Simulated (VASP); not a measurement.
# MnCoGe (P6_3/mmc) in VASP: a series of runs, part 2 of 3

VASP 6.6.1. Earlier steps stand in the parts before.

### 3 Single point, PBEsol, collinear spin, ferromagnetic start

Input file INCAR:

```
SYSTEM = MnCoGe
  PREC = Accurate
  ENCUT = 690
  EDIFF = 1E-6
  ISMEAR = -1
  SIGMA = 0.05
  LREAL = .False.
  LASPH = .True.
  NELM = 200
  ALGO = Normal
  ISIF = 2
  LWAVE = .False.
  LCHARG = .False.
  ISPIN = 2
  MAGMOM = 0 0 2 2 4 4
  LORBIT = 11
  NUPDOWN = 12.0
  LMAXMIX = 4
  GGA = PS
  NBANDS = 59
  GGA_COMPAT = .False.
```

Input file KPOINTS:

```
regular mesh
0
Gamma
  6 6 5
  0 0 0
```

Input file POSCAR:

```
MnCoGe
1.0
    4.0911399262      0.0000000000      0.0000000000
   -2.0455699631      3.5430311065      0.0000000000
    0.0000000000      0.0000000000      5.1438820000
Ge Co Mn
2 2 2
Direct
    0.3333333333      0.6666666667      0.2500000000
    0.6666666667      0.3333333333      0.7500000000
    0.6666666667      0.3333333333      0.2500000000
    0.3333333333      0.6666666667      0.7500000000
    0.0000000000      0.0000000000      0.5000000000
    0.0000000000      0.0000000000      0.0000000000
```

Potentials or basis: VASP PAW PBE potentials, release 64 (Ge_d, Co_sv, Mn_sv).

The run is started by

```
cat potpaw_PBE.64/Ge_d/POTCAR potpaw_PBE.64/Co_sv/POTCAR potpaw_PBE.64/Mn_sv/POTCAR > POTCAR
mpirun -np 1 vasp_std > vasp.out
```

OUTCAR:

```text
SYSTEM = MnCoGe
   PREC = Accurate
   ENCUT = 690
   EDIFF = 1E-6
   ISMEAR = -1
   LREAL = .False.
   LASPH = .True.
   NELM = 200
   ISIF = 2
   ISPIN = 2
   LORBIT = 11
   NUPDOWN = 12.0
   GGA = PS

 ion  position               nearest neighbor table
   1  0.333  0.667  0.250-   3 2.36   3 2.36   3 2.36   4 2.57   4 2.57   5 2.69   6 2.69   6 2.69
                             5 2.69   6 2.69   5 2.69
   2  0.667  0.333  0.750-   4 2.36   4 2.36   4 2.36   3 2.57   3 2.57   5 2.69   6 2.69   5 2.69
                             6 2.69   5 2.69   6 2.69
   3  0.667  0.333  0.250-   1 2.36   1 2.36   1 2.36   2 2.57   2 2.57
   4  0.333  0.667  0.750-   2 2.36   2 2.36   2 2.36   1 2.57   1 2.57
   5  0.000  0.000  0.500-   6 2.57   6 2.57   1 2.69   2 2.69   1 2.69   2 2.69   2 2.69   1 2.69

   6  0.000  0.000  0.000-   5 2.57   5 2.57   1 2.69   2 2.69   1 2.69   2 2.69   2 2.69   1 2.69

  LATTYP: Found a hexagonal cell.
 ALAT       =     4.0911399262
 C/A-ratio  =     1.2573224316

  Lattice vectors:

 A1 = (   4.0911399262,   0.0000000000,   0.0000000000)
 A2 = (  -2.0455699631,   3.5430311065,   0.0000000000)
 A3 = (   0.0000000000,   0.0000000000,   5.1438820000)

Analysis of symmetry for initial positions (statically):
=====================================================================
 Subroutine PRICEL returns:
 Original cell was already a primitive cell.

 Routine SETGRP: Setting up the symmetry group for a
 hexagonal supercell.

 Subroutine GETGRP returns: Found 24 space group operations
 (whereof 12 operations were pure point group operations)
 out of a pool of 24 trial point group operations.

The static configuration has the point symmetry D_3d.
 The point group associated with its full space group is D_6h.

Analysis of symmetry for dynamics (positions and initial velocities):
=====================================================================
 Subroutine PRICEL returns:
 Original cell was already a primitive cell.

 Routine SETGRP: Setting up the symmetry group for a
 hexagonal supercell.

 Subroutine GETGRP returns: Found 24 space group operations
 (whereof 12 operations were pure point group operations)
 out of a pool of 24 trial point group operations.

The dynamic configuration has the point symmetry D_3d.
 The point group associated with its full space group is D_6h.

Analysis of structural, dynamic, and magnetic symmetry:
=====================================================================
 Subroutine PRICEL returns:
 Original cell was already a primitive cell.

 Routine SETGRP: Setting up the symmetry group for a
 hexagonal supercell.

 Subroutine GETGRP returns: Found 24 space group operations
 (whereof 12 operations were pure point group operations)
 out of a pool of 24 trial point group operations.

The overall configuration has the point symmetry D_3d.
 The point group associated with its full space group is D_6h.

 Subroutine INISYM returns: Found 24 space group operations
 (whereof 12 operations are pure point group operations),
 and found     1 'primitive' translations

----------------------------------------------------------------------------------------

                                     Primitive cell

  volume of cell :      74.5608

  direct lattice vectors                    reciprocal lattice vectors
     4.091139926  0.000000000  0.000000000     0.244430652  0.141122103  0.000000000
[... 98 lines left out ...]
   POTIM  = 0.5000    time-step for ionic-motion
   TEBEG  =    0.0;   TEEND  =   0.0 temperature during run
   PSTRESS=    0.0 pullay stress
   NELECT =      92.0000    total number of electrons
   NUPDOWN=      12.0000    fix difference up-down
   EMIN   =  10.00;   EMAX   =-10.00  energy-range for DOS
   EFERMI =   0.00;   METHOD = LEGACY
   ISMEAR =    -1;   SIGMA  =   0.05  broadening in eV -4-tet -1-fermi 0-gaus
   EFERMI_NEDOS =   21; number of points for ismear=-14 and -15
   IALGO  =     38    algorithm
   IMIX   =      4    mixing-type and parameters
     AMIX     =   0.40;   BMIX     =  1.00
     AMIX_MAG =   1.60;   BMIX_MAG =  1.00
  volume/ion in A,a.u.               =      12.43        83.86
  Fermi-wavevector in a.u.,A,eV,Ry     =   1.755904  3.318177 41.949449  3.083198
  Thomas-Fermi vector in A             =   2.825558
   LORBIT       =     11    0 simple, 1 ext, 2 COOP (PROOUT), +10 PAW based schemes
   GGA     = PS    functional components
   LHFCALC =     F    Hartree Fock is set to
   AEXX    =    0.0000 exact exchange contribution
   IVDW    =     0    specifies the selected vdW correction
   LEPSILON=     F    determine dielectric tensor
   LRPA    =     F    only Hartree local field effects (RPA)
 spin polarized calculation
  energy-cutoff  :      690.00
  volume of cell :       74.56
 maximum number of plane-waves:      3089
 NGX is ok and might be reduce to    36
   NGX = 17   NGY = 17   NGZ = 23

 number of electron      92.0000068 magnetization      12.0000010

 Free energy of the ion-electron system (eV)
  ---------------------------------------------------
  ext. energy  EPLUGINS =         0.00000000
  ---------------------------------------------------
  free energy    TOTEN  =       -43.51454221 eV

  energy without entropy =      -43.44616152  energy(sigma->0) =      -43.48035187

 E-fermi :  10.6659     XC(G=0): -13.4009

 val. band max:       12.9637039080   @ k =   0.1667   0.0000   0.4000
 cond. band min:      10.6745942938   @ k =   0.3333   0.1667   0.4000
 fundamental gap:     -2.2891096141
 Fermi energy:        12.9670911201

 spin component 1

 k-point     1 :       0.0000    0.0000    0.0000
  band No.  band energies     occupation
      1     -84.6101      1.00000
      2     -84.6097      1.00000
      3     -69.1991      1.00000
      4     -69.1657      1.00000
      5     -48.1633      1.00000
      6     -48.1590      1.00000
[... 1270 lines left out ...]
     57      18.6881      0.00000
     58      19.1500      0.00000
 Fermi energy:        10.6659466426

 spin component 2

 k-point     1 :       0.0000    0.0000    0.0000
  band No.  band energies     occupation
      1     -82.5178      1.00000
      2     -82.5174      1.00000
      3     -65.2223      1.00000
      4     -65.1858      1.00000
      5     -46.0089      1.00000
      6     -46.0039      1.00000
[... 1270 lines left out ...]
     57      19.9746      0.00000
     58      20.1487      0.00000
 [bands above 58 left out]

------------------------ aborting loop because EDIFF is reached ----------------------------------------

  FORCE on cell =-STRESS in cart. coord.  units (eV):
  Direction    XX          YY          ZZ          XY          YZ          ZX
  --------------------------------------------------------------------------------------
  -------------------------------------------------------------------------------------
  Total        6.3512560      6.3512560      7.5147976      0.0000000      0.0000000      0.0000000
  in kB      136.4771383    136.4771383    161.4795672      0.0000000      0.0000000      0.0000000
  external PRESSURE =     144.8112812 kB  Pullay stress =       0.0000000 kB

 VOLUME and BASIS-vectors are now :
 -----------------------------------------------------------------------------
  energy-cutoff  :      690.00
  volume of cell :       74.56
      direct lattice vectors                 reciprocal lattice vectors
     4.091139926  0.000000000  0.000000000     0.244430652  0.141122103  0.000000000
    -2.045569963  3.543031106  0.000000000     0.000000000  0.282244206  0.000000000
     0.000000000  0.000000000  5.143882000     0.000000000  0.000000000  0.194405704

 POSITION                                       TOTAL-FORCE (eV/Angst)
 -----------------------------------------------------------------------------------
     -0.00000      2.36202      1.28597        -0.000000      0.000000      0.000000
      2.04557      1.18101      3.85791         0.000000     -0.000000      0.000000
      2.04557      1.18101      1.28597         0.000000     -0.000000      0.000000
     -0.00000      2.36202      3.85791         0.000000      0.000000      0.000000
      0.00000      0.00000      2.57194         0.000000     -0.000000      0.000000
      0.00000      0.00000      0.00000         0.000000     -0.000000      0.000000
 -----------------------------------------------------------------------------------
    total drift:                                0.000000     -0.000000      0.000000

  FREE ENERGIE OF THE ION-ELECTRON SYSTEM (eV)
  ---------------------------------------------------
  free  energy   TOTEN  =       -43.5145422129 eV

  energy  without entropy=      -43.4461615222  energy(sigma->0) =      -43.48035187

 total charge

# of ion       s       p       d       tot
------------------------------------------
    1        1.127   1.345  10.102  12.574
    2        1.127   1.345  10.102  12.574
    3        2.231   6.116   6.772  15.118
    4        2.231   6.116   6.772  15.118
    5        2.178   6.051   4.705  12.934
    6        2.178   6.051   4.705  12.934
--------------------------------------------------
tot         11.073  27.023  43.157  81.253

 magnetization (x)

# of ion       s       p       d       tot
------------------------------------------
    1        0.053   0.043   0.026   0.123
    2        0.053   0.043   0.026   0.123
    3        0.015   0.025   1.733   1.773
    4        0.015   0.025   1.733   1.773
    5        0.024   0.026   3.499   3.549
    6        0.024   0.026   3.499   3.549
--------------------------------------------------
tot          0.185   0.190  10.516  10.890
```

It took 3.8 min on 1 thread of Intel Xeon Platinum 8488C (Sapphire Rapids), shared host; peak memory 0.42 GiB.

Results:

- Free energy: -43.5145 eV
- Pressure: 14.5 GPa
- Net moment: 12.00 μB per cell
- Site moments: Ge +0.12; Co +1.77; Mn +3.55 μB
- Valence electrons inside the program's atomic spheres: Ge 12.57; Co 15.12; Mn 12.93

Caveat: the cell stands under pressure; the PAW data sets were made with another functional, which shifts forces and pressure a little; the total moment is fixed, so each spin has its own Fermi level and the state may be an excited one.

### 4 Single point, PBEsol, collinear spin, ferromagnetic start

Input file INCAR:

```
PREC = Accurate
ENCUT = 690
EDIFF = 1E-6
ISMEAR = -1
SIGMA = 0.05
LREAL = False
LASPH = True
NELM = 200
ALGO = Normal
ISIF = 2
LWAVE = False
LCHARG = False
ISPIN = 2
MAGMOM = 0 0 0.5 0.5 1 1
LORBIT = 11
NUPDOWN = 3.0
LMAXMIX = 4
GGA = PS
NBANDS = 59
GGA_COMPAT = False
```

Input file KPOINTS:

```
Automatic mesh
0
Gamma
  6 6 5
```

POSCAR is that of step 3.

The run is started by

```
cat potpaw_PBE.64/Ge_d/POTCAR potpaw_PBE.64/Co_sv/POTCAR potpaw_PBE.64/Mn_sv/POTCAR > POTCAR
mpirun -np 1 vasp_std > vasp.out
```

Wall time 3.3 min (1 thread of Intel Xeon 6975P-C (Granite Rapids), shared host); peak memory 0.41 GiB.

The run converged. Its results:

```
Free energy                                           : -45.9071 eV
Pressure                                              : -13.0 GPa
Net moment                                            : 3.00 μB per cell
Site moments                                          : Ge -0.07; Co -0.47; Mn +1.98 μB
Valence electrons inside the program's atomic spheres : Ge 12.49; Co 15.16; Mn 12.92
```

Stress tensor (GPa, compression positive):
```
-13.31   0.00   0.00
  0.00 -13.31   0.00
  0.00   0.00 -12.27
```

Caveat: the cell stands under tension; the PAW data sets were made with another functional, which shifts forces and pressure a little; the total moment is fixed, so each spin has its own Fermi level and the state may be an excited one.

(Part 2 of 3 ends here.)
